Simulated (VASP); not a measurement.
# Be3Ir (I4/mmm) in VASP: notebook

The runs below take Be3Ir through single point, with PBEsol.

Everything below comes from runs of VASP 6.6.1. Logs are shortened: lines on timing, memory, paths and dates and some standing lists are left out, and cuts for length are marked.

## 1. The structure

The structure is tetragonal, space group I4/mmm (No. 139). The conventional cell has a = 3.263 Å, b = 3.263 Å, c = 7.251 Å, α = 90.00°, β = 90.00°, γ = 90.00°. Be (site symmetry -4m2) has 8 Be at 2.31 to 2.44 Å and 4 Ir at 2.44 Å as nearest neighbours. Around Be (site symmetry 4/mmm) lie 4 Ir at 2.31 Å and 8 Be at 2.44 Å. Ir (site symmetry 4/mmm) has 12 Be at 2.31 to 2.44 Å as nearest neighbours.

The cell comes from a database or a generator and needn't be the stable form of this composition.

## 2. Single point, PBEsol

File INCAR:

```
SYSTEM = Be3Ir
PREC = Accurate ; ENCUT = 520
EDIFF = 1E-7 ; ISMEAR = -1
SIGMA = 0.01 ; LREAL = .False.
LASPH = .True. ; NELM = 100
ALGO = Normal ; ISIF = 2
LWAVE = .False. ; LCHARG = .True.
GGA = PS ; LELF = .True.
LVHAR = .True. ; NBANDS = 16
```

File KPOINTS:

```
regular mesh
0
Gamma
  8 8 8
  0 0 0
```

File POSCAR:

```
Be3Ir
1.0
   -1.6316080500      1.6316080500      3.6255722900
    1.6316080500     -1.6316080500      3.6255722900
    1.6316080500      1.6316080500     -3.6255722900
Be Ir
3 1
Direct
    0.7500000000      0.2500000000      0.5000000000
    0.2500000000      0.7500000000      0.5000000000
    0.5000000000      0.5000000000      0.0000000000
    0.0000000000      0.0000000000      0.0000000000
```

Potentials or basis: VASP PAW PBE potentials, release 64 (Be, Ir).

Launch:

```
cat potpaw_PBE.64/Be/POTCAR potpaw_PBE.64/Ir/POTCAR > POTCAR
mpirun -np 1 vasp_std > vasp.out
```

OUTCAR:

```text
SYSTEM = Be3Ir
   PREC = Accurate
   ENCUT = 520
   EDIFF = 1E-7
   ISMEAR = -1
   LREAL = .False.
   LASPH = .True.
   NELM = 100
   ISIF = 2
   GGA = PS

 ion  position               nearest neighbor table
   1  0.750  0.250  0.500-   2 2.31   2 2.31   2 2.31   2 2.31   4 2.44   4 2.44   4 2.44   4 2.44

   2  0.250  0.750  0.500-   1 2.31   1 2.31   1 2.31   1 2.31   4 2.44   4 2.44   4 2.44   4 2.44

   3  0.500  0.500  0.000-   4 2.31   4 2.31   4 2.31   4 2.31
   4  0.000  0.000  0.000-   3 2.31   3 2.31   3 2.31   3 2.31   2 2.44   1 2.44   2 2.44   2 2.44
                             1 2.44   1 2.44   2 2.44   1 2.44

  LATTYP: Found a body centered tetragonal cell.
 ALAT       =     3.2632161000
 C/A-ratio  =     2.2220853164

  Lattice vectors:

 A1 = (  -1.6316080500,   1.6316080500,   3.6255722900)
 A2 = (   1.6316080500,  -1.6316080500,   3.6255722900)
 A3 = (   1.6316080500,   1.6316080500,  -3.6255722900)

Analysis of symmetry for initial positions (statically):
=====================================================================
 Subroutine PRICEL returns:
 Original cell was already a primitive cell.

 Routine SETGRP: Setting up the symmetry group for a
 body centered tetragonal supercell.

 Subroutine GETGRP returns: Found 16 space group operations
 (whereof 16 operations were pure point group operations)
 out of a pool of 16 trial point group operations.

The static configuration has the point symmetry D_4h.

Analysis of symmetry for dynamics (positions and initial velocities):
=====================================================================
 Subroutine PRICEL returns:
 Original cell was already a primitive cell.

 Routine SETGRP: Setting up the symmetry group for a
 body centered tetragonal supercell.

 Subroutine GETGRP returns: Found 16 space group operations
 (whereof 16 operations were pure point group operations)
 out of a pool of 16 trial point group operations.

The dynamic configuration has the point symmetry D_4h.

 Subroutine INISYM returns: Found 16 space group operations
 (whereof 16 operations are pure point group operations),
 and found     1 'primitive' translations

----------------------------------------------------------------------------------------

                                     Primitive cell

  volume of cell :      38.6072

  direct lattice vectors                    reciprocal lattice vectors
    -1.631608050  1.631608050  3.625572290     0.000000000  0.306446147  0.137909262
     1.631608050 -1.631608050  3.625572290     0.306446147  0.000000000  0.137909262
     1.631608050  1.631608050 -3.625572290     0.306446147  0.306446147  0.000000000

  length of vectors
     4.297564902  4.297564902  4.297564902     0.336047921  0.336047921  0.433380297

  position of ions in fractional coordinates (direct lattice)
     0.750000000  0.250000000  0.500000000
     0.250000000  0.750000000  0.500000000
     0.500000000  0.500000000  0.000000000
     0.000000000  0.000000000  0.000000000

  ion indices of the primitive-cell ions
   primitive index   ion index
                 1           1
                 2           2
                 3           3
                 4           4

----------------------------------------------------------------------------------------

 KPOINTS: regular mesh

Automatic generation of k-mesh.
 Grid dimensions read from file:
 generate k-points for:    8    8    8

 Generating k-lattice:

  Cartesian coordinates                     Fractional coordinates (reciprocal lattice)
     0.000000000  0.038305768  0.017238658     0.125000000 -0.000000000  0.000000000
     0.038305768  0.000000000  0.017238658    -0.000000000  0.125000000  0.000000000
     0.038305768  0.038305768  0.000000000     0.000000000  0.000000000  0.125000000

  Length of vectors
     0.042005990  0.042005990  0.054172537

  Shift w.r.t. Gamma in fractional coordinates (k-lattice)
     0.000000000  0.000000000  0.000000000

 Subroutine IBZKPT returns following result:
 ===========================================

 Found     59 irreducible k-points:

 Following reciprocal coordinates:
            Coordinates               Weight
  0.000000  0.000000  0.000000      1.000000
  0.125000  0.000000  0.000000      8.000000
  0.250000  0.000000  0.000000      8.000000
  0.375000  0.000000  0.000000      8.000000
  0.500000  0.000000  0.000000      4.000000
  0.125000  0.125000  0.000000      8.000000
[... 16 lines left out ...]
  0.250000  0.125000  0.125000     16.000000
  0.375000  0.125000  0.125000      8.000000
 [... further k-points ...]
   k-points           NKPTS =     59   k-points in BZ     NKDIM =     59   number of bands    NBANDS=     16
   number of dos      NEDOS =    301   number of ions     NIONS =      4
   total plane-waves  NPLWV =  32768
   dimension x,y,z NGX =    32 NGY =   32 NGZ =   32
   dimension x,y,z NGXF=    64 NGYF=   64 NGZF=   64
   ions per type =               3   1
   NGX,Y,Z   is equivalent  to a cutoff of  12.38, 12.38, 12.38 a.u.
   NGXF,Y,Z  is equivalent  to a cutoff of  24.76, 24.76, 24.76 a.u.
 SYSTEM =  Be3Ir
   PREC   = accura    normal or accurate (medium, high low for compatibility)
   ISTART =      0    job   : 0-new  1-cont  2-samecut
   ICHARG =      2    charge: 1-file 2-atom 10-const
   ISPIN  =      1    spin polarized calculation?
   LNONCOLLINEAR =      F non collinear calculations
   LSORBIT =      F    spin-orbit coupling
   LASPH  =      T    aspherical Exc in radial PAW
   ENCUT  =  520.0 eV  38.22 Ry    6.18 a.u.   7.99  7.99  7.99*2*pi/ulx,y,z
   NELM   =    100;   NELMIN=  2; NELMDL= -5     # of ELM steps
   EDIFF  = 0.1E-06   stopping-criterion for ELM
   LREAL  =      F    real-space projection
   EDIFFG = 0.1E-05   stopping-criterion for IOM
   NSW    =      0    number of steps for IOM
   IBRION =     -1    ionic relax: 0-MD 1-quasi-New 2-CG
   NFREE  =      0    steps in history (QN), initial steepest desc. (CG)
   ISIF   =      2    stress and relaxation
   ISYM   =      2    0-nonsym 1-usesym 2-fastsym
   POTIM  = 0.5000    time-step for ionic-motion
   TEBEG  =    0.0;   TEEND  =   0.0 temperature during run
   PSTRESS=    0.0 pullay stress
   NELECT =      15.0000    total number of electrons
   NUPDOWN=      -1.0000    fix difference up-down
   EMIN   =  10.00;   EMAX   =-10.00  energy-range for DOS
   EFERMI =   0.00;   METHOD = LEGACY
   ISMEAR =    -1;   SIGMA  =   0.01  broadening in eV -4-tet -1-fermi 0-gaus
   EFERMI_NEDOS =   21; number of points for ismear=-14 and -15
   IALGO  =     38    algorithm
   IMIX   =      4    mixing-type and parameters
     AMIX     =   0.40;   BMIX     =  1.00
     AMIX_MAG =   1.60;   BMIX_MAG =  1.00
  volume/ion in A,a.u.               =       9.65        65.13
  Fermi-wavevector in a.u.,A,eV,Ry     =   1.194582  2.257432 19.415858  1.427025
  Thomas-Fermi vector in A             =   2.330568
   LORBIT       =      0    0 simple, 1 ext, 2 COOP (PROOUT), +10 PAW based schemes
   GGA     = PS    functional components
   LHFCALC =     F    Hartree Fock is set to
   AEXX    =    0.0000 exact exchange contribution
   IVDW    =     0    specifies the selected vdW correction
   LEPSILON=     F    determine dielectric tensor
   LRPA    =     F    only Hartree local field effects (RPA)
 non-spin polarized calculation
  energy-cutoff  :      520.00
  volume of cell :       38.61
 maximum number of plane-waves:      1052
   NGX = 15   NGY = 15   NGZ = 15

 number of electron      15.0000000 magnetization

 Free energy of the ion-electron system (eV)
  ---------------------------------------------------
  ext. energy  EPLUGINS =         0.00000000
  ---------------------------------------------------
  free energy    TOTEN  =       -23.65072351 eV

  energy without entropy =      -23.65026299  energy(sigma->0) =      -23.65049325

 E-fermi :   7.6676     XC(G=0): -11.7907

 val. band max:        7.6592531449   @ k =   0.2500   0.2500   0.1250
 cond. band min:       7.6971799511   @ k =   0.5000   0.5000   0.2500
 fundamental gap:      0.0379268062
 Fermi energy:         7.6676461412

 k-point     1 :       0.0000    0.0000    0.0000
  band No.  band energies     occupation
      1      -3.1227      2.00000
      2       2.6722      2.00000
      3       3.0978      2.00000
      4       3.9459      2.00000
      5       3.9459      2.00000
      6       5.4790      2.00000
[... 8 lines left out ...]
     15      18.1865      0.00000
     16      19.7163      0.00000

 k-point     2 :       0.1250    0.0000    0.0000
  band No.  band energies     occupation
      1      -2.8673      2.00000
      2       2.6939      2.00000
      3       2.9756      2.00000
      4       3.5317      2.00000
      5       4.0704      2.00000
      6       5.1377      2.00000
[... 8 lines left out ...]
     15      17.6749      0.00000
     16      18.7774      0.00000

 k-point     3 :       0.2500    0.0000    0.0000
  band No.  band energies     occupation
      1      -2.1383      2.00000
      2       2.1707      2.00000
      3       2.6125      2.00000
      4       3.9070      2.00000
      5       4.1630      2.00000
      6       4.5902      2.00000
[... 8 lines left out ...]
     15      17.1414      0.00000
     16      18.8269      0.00000

 k-point     4 :       0.3750    0.0000    0.0000
  band No.  band energies     occupation
      1      -1.0826      2.00000
      2       1.5860      2.00000
      3       2.1202      2.00000
      4       3.6381      2.00000
      5       4.4030      2.00000
      6       4.9082      2.00000
[... 8 lines left out ...]
     15      18.1643      0.00000
     16      19.0048      0.00000
[... 324 lines left out ...]
 k-point    22 :       0.1250    0.1250    0.1250
  band No.  band energies     occupation
      1      -1.3202      2.00000
      2       2.4363      2.00000
      3       3.0986      2.00000
      4       3.2184      2.00000
      5       3.4737      2.00000
      6       4.2184      2.00000
[... 8 lines left out ...]
     15      18.7069      0.00000
     16      19.6939      0.00000

 k-point    23 :       0.2500    0.1250    0.1250
  band No.  band energies     occupation
      1      -0.2794      2.00000
      2       1.8665      2.00000
      3       2.7146      2.00000
      4       3.1837      2.00000
      5       4.0102      2.00000
      6       4.3084      2.00000
[... 8 lines left out ...]
     15      18.8780      0.00000
     16      19.5085      0.00000

 k-point    24 :       0.3750    0.1250    0.1250
  band No.  band energies     occupation
      1       0.6096      2.00000
      2       1.1935      2.00000
      3       2.5236      2.00000
      4       3.2879      2.00000
      5       4.0199      2.00000
      6       4.3692      2.00000
[... 8 lines left out ...]
     15      18.7841      0.00000
     16      19.6225      0.00000

 [... further k-points ...]
[... 5 lines left out ...]
  --------------------------------------------------------------------------------------
  -------------------------------------------------------------------------------------
  Total       -0.4472914     -0.4472914     -0.7143779      0.0000000     -0.0000000      0.0000000
  in kB      -18.5623479    -18.5623479    -29.6462882      0.0000000     -0.0000000      0.0000000
  external PRESSURE =     -22.2569947 kB  Pullay stress =       0.0000000 kB

 VOLUME and BASIS-vectors are now :
 -----------------------------------------------------------------------------
  energy-cutoff  :      520.00
  volume of cell :       38.61
      direct lattice vectors                 reciprocal lattice vectors
    -1.631608050  1.631608050  3.625572290     0.000000000  0.306446147  0.137909262
     1.631608050 -1.631608050  3.625572290     0.306446147  0.000000000  0.137909262
     1.631608050  1.631608050 -3.625572290     0.306446147  0.306446147  0.000000000

 POSITION                                       TOTAL-FORCE (eV/Angst)
 -----------------------------------------------------------------------------------
      0.00000      1.63161      1.81279        -0.000000      0.000000     -0.000000
      1.63161      0.00000      1.81279        -0.000000     -0.000000      0.000000
      0.00000      0.00000      3.62557         0.000000     -0.000000     -0.000000
      0.00000      0.00000      0.00000         0.000000     -0.000000     -0.000000
 -----------------------------------------------------------------------------------
    total drift:                                0.000000     -0.000000     -0.000000

  FREE ENERGIE OF THE ION-ELECTRON SYSTEM (eV)
  ---------------------------------------------------
  free  energy   TOTEN  =       -23.6507235074 eV

  energy  without entropy=      -23.6502629889  energy(sigma->0) =      -23.65049325
```

Run time: 26 s. Hardware: 1 thread of AMD EPYC 9R45 (Zen 5), shared host; peak memory 0.17 GiB.

Results:

| Property | Result |
| --- | --- |
| Free energy | -23.6507 eV |
| Pressure | -2.2 GPa |
| Band gap on the k mesh | none (metal or under the smearing width) |

Caveat: the PAW data sets were made with another functional, which shifts forces and pressure a little. Spin-orbit coupling is left out, which matters for the levels of Ir.

## 3. Single point, PBEsol

File INCAR:

```
PREC     = Accurate       # precision mode
ENCUT    = 520            # plane-wave cutoff, eV
EDIFF    = 1E-6           # SCF threshold, eV
ISMEAR   = -1             # smearing method
SIGMA    = 0.01           # smearing width, eV
LREAL    = False          # projectors in reciprocal space
LASPH    = True           # aspherical terms in the spheres
NELM     = 100            # most SCF steps
ALGO     = Normal         # electronic algorithm
ISIF     = 2              # what is computed and relaxed
LWAVE    = False          # write WAVECAR
LCHARG   = False          # write CHGCAR
GGA      = PS             # functional
NBANDS   = 16             # bands
```

File KPOINTS:

```
regular mesh
0
Gamma
  8 8 8
```

POSCAR is that of step 2.

Potentials or basis: VASP PAW PBE potentials, release 64 (Be, Ir).

Launch:

```
cat potpaw_PBE.64/Be/POTCAR potpaw_PBE.64/Ir/POTCAR > POTCAR
mpirun -np 1 vasp_std > vasp.out
```

Wall time 24 s (1 thread of AMD EPYC 9R45 (Zen 5), shared host); peak memory 0.17 GiB.

Results (log left out):

| Quantity | Value |
| --- | --- |
| Free energy | -23.6507 eV |
| Pressure | -2.2 GPa |
| Band gap on the k mesh | none (metal or under the smearing width) |

Stress tensor (GPa, compression positive):
```
-1.87  0.00  0.00
 0.00 -1.87  0.00
 0.00  0.00 -2.97
```

Levels at points of the mesh, in eV from the Fermi level:
| k point | band 4 | band 5 | band 6 | band 7 | band 8 | band 9 | band 10 | band 11 |
| --- | --- | --- | --- | --- | --- | --- | --- | --- |
| (0.00, 0.00, 0.00) | -3.72 | -3.72 | -2.19 | -2.09 | 3.33 | 3.33 | 5.39 | 5.39 |
| (0.50, 0.00, 0.00) | -4.24 | -3.36 | -2.58 | -1.06 | -0.76 | 3.07 | 4.43 | 7.08 |
| (0.50, 0.50, 0.00) | -3.96 | -3.71 | -3.54 | -2.66 | -0.80 | 0.08 | 4.59 | 5.78 |
| (0.50, 0.50, 0.50) | -2.88 | -2.32 | -2.32 | -2.02 | -0.21 | -0.21 | 7.08 | 7.50 |

Caveat: the PAW data sets were made with another functional, which shifts forces and pressure a little.
